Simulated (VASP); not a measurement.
The system is KRuN.

```
Ru K N
1.0
     2.84110   -1.64553    0.00000
     2.84110    1.64553    0.00000
    -1.89152    0.00000    5.60289
Ru K N
1 1 1
Direct
  0.42294 0.42294 0.54549
  0.92771 0.92771 0.05918
  0.73135 0.73135 0.46833
```

The cell comes from a database or a generator and needn't be the stable form of this composition.

```yaml
Program: VASP 6.6.1
Task: single point
Functional: PBE
Potentials_or_basis: VASP PAW PBE potentials, release 64 (Ru_pv, K_sv, N)
Cutoff: 520 eV
k_mesh: 9 × 9 × 5
Occupations: fermi-dirac, width 0.05 eV
Spin: no spin polarisation
```

On this cell: pressure -0.9 GPa; largest force 0.164 eV/Å; band gap on the k mesh 0.59 eV, indirect (least direct gap 1.24 eV).

The same run follows on a disturbed copy (atoms moved at random, drawn with an rms of 0.05 Å):

```xyz
3
Lattice="2.8411 -1.6455 0.0000 2.8411 1.6455 0.0000 -1.8915 0.0000 5.6029" Properties=species:S:1:pos:R:3 pbc="T T T"
Ru    1.3560    0.0048    3.0329
K     5.1354    0.0284    0.3612
N     3.2967   -0.0098    2.6790
```

Problem. What changes?

Solution. The energy moves by +13.2 meV/atom; pressure 1.0 GPa; largest force 1.043 eV/Å; band gap on the k mesh 0.61 eV, indirect (least direct gap 1.16 eV).

Forces in eV/Å, atoms in the order of the input:
```
Ru   0.634 -0.250  0.790
K    0.024 -0.026 -0.140
N   -0.658  0.276 -0.650
```

Stress tensor (GPa, compression positive):
```
-0.34 -0.65  0.56
-0.65  2.82 -0.19
 0.56 -0.19  0.56
```

Caveats: an odd mesh through Γ misses points on the zone boundary, where band edges often lie.

Time and hardware: of two timed runs behind this (PBE single point; inputs of 3 atoms), the shorter took 2.1 min of wall time and the longer 3.8 min, on one MPI rank of AMD EPYC 7R43 (Zen 3). Launch command: `mpirun -np 1 vasp_std > vasp.out`. The hosts were shared with other jobs.
